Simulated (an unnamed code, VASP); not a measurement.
# SnO2 (P4_2/mnm) in two plane-wave programs, part 2 of 2

One calculation is typed for both programs; each brings its own data sets. How far apart do they land? The cell is taken from a series of runs on this material, whose earlier steps may have relaxed, scaled, displaced or heated it; both programs get it as it stands.

VASP 6.6.1 and the unnamed code.

So far: The starting structure; the unnamed code: single point, PBE0 form with 10 % exact exchange.

## 3. VASP: single point, PBE0 form with 10 % exact exchange

Level of this step: PBE0 form with an exact-exchange share of 0.1; plane waves and PAW (Sn_d, O) (VASP).

The same cell, functional and mesh now go to VASP, with its own data sets.

Lines of VASP's logs that name or quote its potential files are left out.

The run reads the wave functions of an earlier VASP run, which isn't shown here.

Contents of INCAR:

```
SYSTEM = SnO2
PREC = Accurate
ENCUT = 520
EDIFF = 1E-06
NELM = 100
ISMEAR = 0
SIGMA = 0.01
LREAL = .FALSE.
ALGO = Normal
LHFCALC = .TRUE.
AEXX = 0.1
GGA = PE
LASPH = .TRUE.
NBANDS = 64
PRECFOCK = Fast
LORBIT = 11
LWAVE = .FALSE.
LCHARG = .FALSE.
ISIF = 2
```

Contents of POSCAR:

```
SnO2
1.0
    0.0000000000      4.7684009400      3.2124282150
    4.7684009400      0.0000000000      3.2124282150
    4.7684009400      4.7684009400      0.0000000000
Sn O
4 8
Direct
    0.2500000000      0.2500000000      0.2500000000
    0.7500000000      0.7500000000      0.7500000000
    0.0000000000      0.0000000000      0.0000000000
    0.5000000000      0.5000000000      0.5000000000
    0.0566334894      0.4433665106      0.7500000000
    0.5566334894      0.9433665106      0.2500000000
    0.4433665106      0.0566334894      0.7500000000
    0.9433665106      0.5566334894      0.2500000000
    0.0000000000      0.0000000000      0.3066334894
    0.5000000000      0.5000000000      0.8066334894
    0.0000000000      0.0000000000      0.6933665106
    0.5000000000      0.5000000000      0.1933665106
```

Contents of KPOINTS:

```
Automatic mesh
0
Gamma
2 2 2
0 0 0
```

The projector-augmented-wave data sets are Sn_d and O (PBE family, release 64).

Started as:

```sh
export OMP_NUM_THREADS=3
mpirun -np 1 vasp_std
```

Numbers of over 12 decimals in the logs are rounded to 6 here.

Output:

```text
[banner, memory and clock lines left out]
running    1 mpi-ranks, on    1 nodes
 distrk:  each k-point on    1 cores,    1 groups
 distr:  one band on    1 cores,    1 groups
 Offloading initialized ...    1 GPUs detected
 POSCAR found type information on POSCAR SnO
 POSCAR found :  2 types and      12 ions
 LDA part: xc-table for (Slater+PW92), standard interpolation
 found WAVECAR, reading the header
 POSCAR, INCAR and KPOINTS ok, starting setup
 FFT: planning ... GRIDC
 FFT: planning ... GRID_SOFT
 FFT: planning ... GRID
 reading WAVECAR
 the WAVECAR file was read successfully
 initial charge from wavefunction
 entering main loop
       N       E                     dE             d eps       ncg     rms          rms(c)
DAV:   1    -0.850610606089E+02   -0.85061E+02   -0.35285E-01   624   0.373E+00    0.809E-01
DAV:   2    -0.850655187262E+02   -0.44581E-02   -0.33766E-02   648   0.102E+00    0.649E-01
DAV:   3    -0.850647470456E+02    0.77168E-03   -0.32553E-03   824   0.371E-01    0.425E-01
DAV:   4    -0.850645952339E+02    0.15181E-03   -0.37118E-04   720   0.106E-01    0.249E-01
DAV:   5    -0.850645304975E+02    0.64736E-04   -0.45404E-05   616   0.447E-02    0.148E-01
DAV:   6    -0.850645113173E+02    0.19180E-04   -0.11747E-05   664   0.253E-02    0.885E-02
DAV:   7    -0.850645061516E+02    0.51658E-05   -0.46038E-06   552   0.173E-02    0.533E-02
DAV:   8    -0.850645052085E+02    0.94305E-06   -0.22709E-06   432   0.112E-02
   1 F= -.85064505E+02 E0= -.85064505E+02  d E =-.209769E-18
```

Hardware: 1 × NVIDIA H100 80GB HBM3 (shared with other runs) with 1 MPI rank × 3 threads of AMD EPYC 7R13 (Zen 3), shared host.

OUTCAR, selected parts (step 3):

```text
ion  position               nearest neighbor table
   1  0.250  0.250  0.250-   6 2.07   8 2.07   9 2.07  10 2.07  11 2.07  12 2.07   2 3.21   2 3.21
                             3 3.73   3 3.73   3 3.73   4 3.73   4 3.73   4 3.73   4 3.73   3 3.73
   2  0.750  0.750  0.750-   5 2.07   7 2.07   9 2.07  10 2.07  11 2.07  12 2.07   1 3.21   1 3.21
                             4 3.73   4 3.73   3 3.73   3 3.73   3 3.73   4 3.73   3 3.73   4 3.73
   3  0.000  0.000  0.000-   9 2.07  11 2.07   7 2.07   8 2.07   5 2.07   6 2.07   4 3.21   4 3.21
                             2 3.73   2 3.73   1 3.73   1 3.73   1 3.73   2 3.73   2 3.73   1 3.73
   4  0.500  0.500  0.500-  10 2.07  12 2.07   7 2.07   8 2.07   5 2.07   6 2.07   3 3.21   3 3.21
                             1 3.73   1 3.73   1 3.73   2 3.73   2 3.73   2 3.73   1 3.73   2 3.73
   5  0.057  0.443  0.750-   2 2.07   3 2.07   4 2.07
   6  0.557  0.943  0.250-   1 2.07   3 2.07   4 2.07
   7  0.443  0.057  0.750-   2 2.07   3 2.07   4 2.07
   8  0.943  0.557  0.250-   1 2.07   3 2.07   4 2.07
   9  0.000  0.000  0.307-   3 2.07   2 2.07   1 2.07
  10  0.500  0.500  0.807-   4 2.07   2 2.07   1 2.07
  11  0.000  0.000  0.693-   3 2.07   2 2.07   1 2.07
  12  0.500  0.500  0.193-   4 2.07   2 2.07   1 2.07

  LATTYP: Found a body centered tetragonal cell.
 ALAT       =     6.7435372802
 C/A-ratio  =     0.9527427762

 Subroutine GETGRP returns: Found 16 space group operations
 (whereof  8 operations were pure point group operations)

The static configuration has the point symmetry D_2h.
 The point group associated with its full space group is D_4h.

 Found      4 irreducible k-points:

   k-points           NKPTS =      4   k-points in BZ     NKDIM =      8   number of bands    NBANDS=     64

   dimension x,y,z NGX =    48 NGY =   48 NGZ =   50
   dimension x,y,z NGXF=    96 NGYF=   96 NGZF=  100

   ENCUT  =  520.0 eV  38.22 Ry    6.18 a.u.  10.69 10.69 12.54*2*pi/ulx,y,z

   NELECT =     104.0000    total number of electrons

 k-points in reciprocal lattice and weights: Automatic mesh
   0.00000000  0.00000000  0.00000000       0.125
   0.50000000  0.00000000  0.00000000       0.500
   0.50000000  0.50000000  0.00000000       0.125
   0.50000000  0.00000000  0.50000000       0.250

  exchange ACFDT corr.  =         0.00000000  see jH, gK, PRB 81, 115126

 average (electrostatic) potential at core
       1 -97.0919       2 -97.0919       3 -97.0919       4 -97.0919       5 -65.3783
       6 -65.3783       7 -65.3783       8 -65.3783       9 -65.3783      10 -65.3783
      11 -65.3783      12 -65.3783

 E-fermi :   5.2771

 k-point     1 :       0.0000    0.0000    0.0000
  band No.  band energies     occupation
    ...
     48       4.3769      2.00000
     49       4.3769      2.00000
     50       4.4793      2.00000
     51       4.4793      2.00000
     52       5.2173      2.00000
     53       7.2245      0.00000
     54      10.9826      0.00000
     55      10.9826      0.00000
     56      12.2857      0.00000
     57      12.4778      0.00000
    ...

 k-point     2 :       0.5000    0.0000    0.0000
  band No.  band energies     occupation
    ...
     48       4.2471      2.00000
     49       4.3794      2.00000
     50       4.3794      2.00000
     51       4.7163      2.00000
     52       4.7163      2.00000
     53      10.6476      0.00000
     54      10.6476      0.00000
     55      12.3385      0.00000
     56      12.3385      0.00000
     57      14.9204      0.00000
    ...

 k-point     3 :       0.5000    0.5000    0.0000
  band No.  band energies     occupation
    ...
     48       3.9496      2.00000
     49       3.9744      2.00000
     50       3.9744      2.00000
     51       4.3081      2.00000
     52       4.3081      2.00000
     53      10.9107      0.00000
     54      10.9107      0.00000
     55      12.3394      0.00000
     56      12.3394      0.00000
     57      13.6583      0.00000
    ...

  Total        2.5788442      2.5788442      2.4242575      0.0000000      0.0000000      0.0000000
  in kB       28.2830813     28.2830813     26.5876758      0.0000000      0.0000000      0.0000000
  external PRESSURE =      27.7179462 kB  Pullay stress =       0.0000000 kB

  energy-cutoff  :      520.00
  volume of cell :      146.09
      direct lattice vectors                 reciprocal lattice vectors
     0.000000000  4.768400940  3.212428215    -0.104856954  0.104856954  0.155645501
     4.768400940  0.000000000  3.212428215     0.104856954 -0.104856954  0.155645501
     4.768400940  4.768400940  0.000000000     0.104856954  0.104856954 -0.155645501

 POSITION                                       TOTAL-FORCE (eV/Angst)
 -----------------------------------------------------------------------------------
      2.38420      2.38420      1.60621         0.000000      0.000000     -0.000000
      7.15260      7.15260      4.81864         0.000000      0.000000      0.000000
      0.00000      0.00000      0.00000        -0.000000     -0.000000     -0.000000
      4.76840      4.76840      3.21243        -0.000000      0.000000     -0.000000
      5.69045      3.84635      1.60621         0.033426     -0.033426      0.000000
      5.69045      3.84635      4.81864         0.033426     -0.033426      0.000000
      3.84635      5.69045      1.60621        -0.033426      0.033426      0.000000
      3.84635      5.69045      4.81864        -0.033426      0.033426      0.000000
      1.46215      1.46215      0.00000        -0.033426     -0.033426      0.000000
      6.23055      6.23055      3.21243        -0.033426     -0.033426      0.000000
      3.30625      3.30625      0.00000         0.033426      0.033426     -0.000000
      3.30625      3.30625      3.21243         0.033426      0.033426      0.000000
 -----------------------------------------------------------------------------------
    total drift:                                0.000042      0.000066     -0.000008

  FREE ENERGIE OF THE ION-ELECTRON SYSTEM (eV)
  ---------------------------------------------------
  free  energy   TOTEN  =       -85.0645052085 eV

  energy  without entropy=      -85.0645052085  energy(sigma->0) =      -85.06450521

 total charge
# of ion       s       p       d       tot
------------------------------------------
    1        0.864   1.072  10.371  12.307
    2        0.864   1.072  10.371  12.307
    3        0.864   1.072  10.371  12.307
    4        0.864   1.072  10.371  12.307
    5        1.559   3.522   0.000   5.080
    6        1.559   3.522   0.000   5.080
    7        1.559   3.522   0.000   5.080
    8        1.559   3.522   0.000   5.080
    9        1.559   3.522   0.000   5.080
   10        1.559   3.522   0.000   5.080
   11        1.559   3.522   0.000   5.080
   12        1.559   3.522   0.000   5.080
--------------------------------------------------
tot         15.927  32.463  41.483  89.872

[... 1 further part left out ...]
```

The run ends at a pressure of 2.77 GPa, with forces up to 0.047 eV/Å.

## 4. Comparison

Known differences besides the potentials themselves: exact exchange at q = 0 is treated differently, which shows on coarse meshes; VASP keeps PBE cores, the unnamed code makes them for the functional; fixed occupations in the unnamed code, narrow Gaussian smearing in VASP; the cutoff is 420 eV in the unnamed code and 520 eV in VASP; VASP takes a coarser grid for exact exchange (PRECFOCK = Fast). Total energies have different zeros and are not compared.

Both answers:

| quantity | unnamed code | VASP | difference |
| --- | --- | --- | --- |
| gap on the k mesh (eV) | 1.992 | 2.007 | -0.016 |

Forces on 7 of the 12 atoms, those with the largest forces and the largest differences (eV/Å; atoms numbered as in POSCAR):

| atom | unnamed code x, y, z | VASP x, y, z |
| --- | --- | --- |
| O5 | 0.020, -0.020, 0.000 | 0.033, -0.033, 0.000 |
| O6 | 0.020, -0.020, 0.000 | 0.033, -0.033, 0.000 |
| O7 | -0.020, 0.020, 0.000 | -0.033, 0.033, 0.000 |
| O8 | -0.020, 0.020, 0.000 | -0.033, 0.033, 0.000 |
| O10 | -0.020, -0.020, 0.000 | -0.033, -0.033, 0.000 |
| O11 | 0.020, 0.020, 0.000 | 0.033, 0.033, 0.000 |
| O12 | 0.020, 0.020, 0.000 | 0.033, 0.033, 0.000 |

The forces differ by 9.2 meV/Å r.m.s., which is 41.1 % of the r.m.s. force of 0.022 eV/Å (both taken over all components). A gap on the mesh is an upper bound, since the band edges may lie between its points.

## 5. Outcome

```
difference in gap on the k mesh (single point, PBE0 form with 10 % exact exchange) : -0.016 eV
r.m.s. force difference (single point, PBE0 form with 10 % exact exchange)         : 9.2 meV/Å
```

The r.m.s. force difference is 9.2 meV/Å (single point, PBE0 form with 10 % exact exchange), within the 12 meV/Å picked in this series as the mark of a large difference. How closely two codes agree says nothing of how well the functional describes the real material.

[Lines on the potential files, build, host, timing and source positions are cut from VASP's logs without a mark.]

[Logs are printed without paths, hosts, clocks, repeated set-up lines and the standing remarks that a program may print on its own settings, such as how far it seeks lower states.]

[Hosts, paths, dates, database ids (printed as entryN), source tags and the programs' standing remarks are cut or masked in the printed files.]

[VASP runs that did not converge can be left out without a line of their own.]
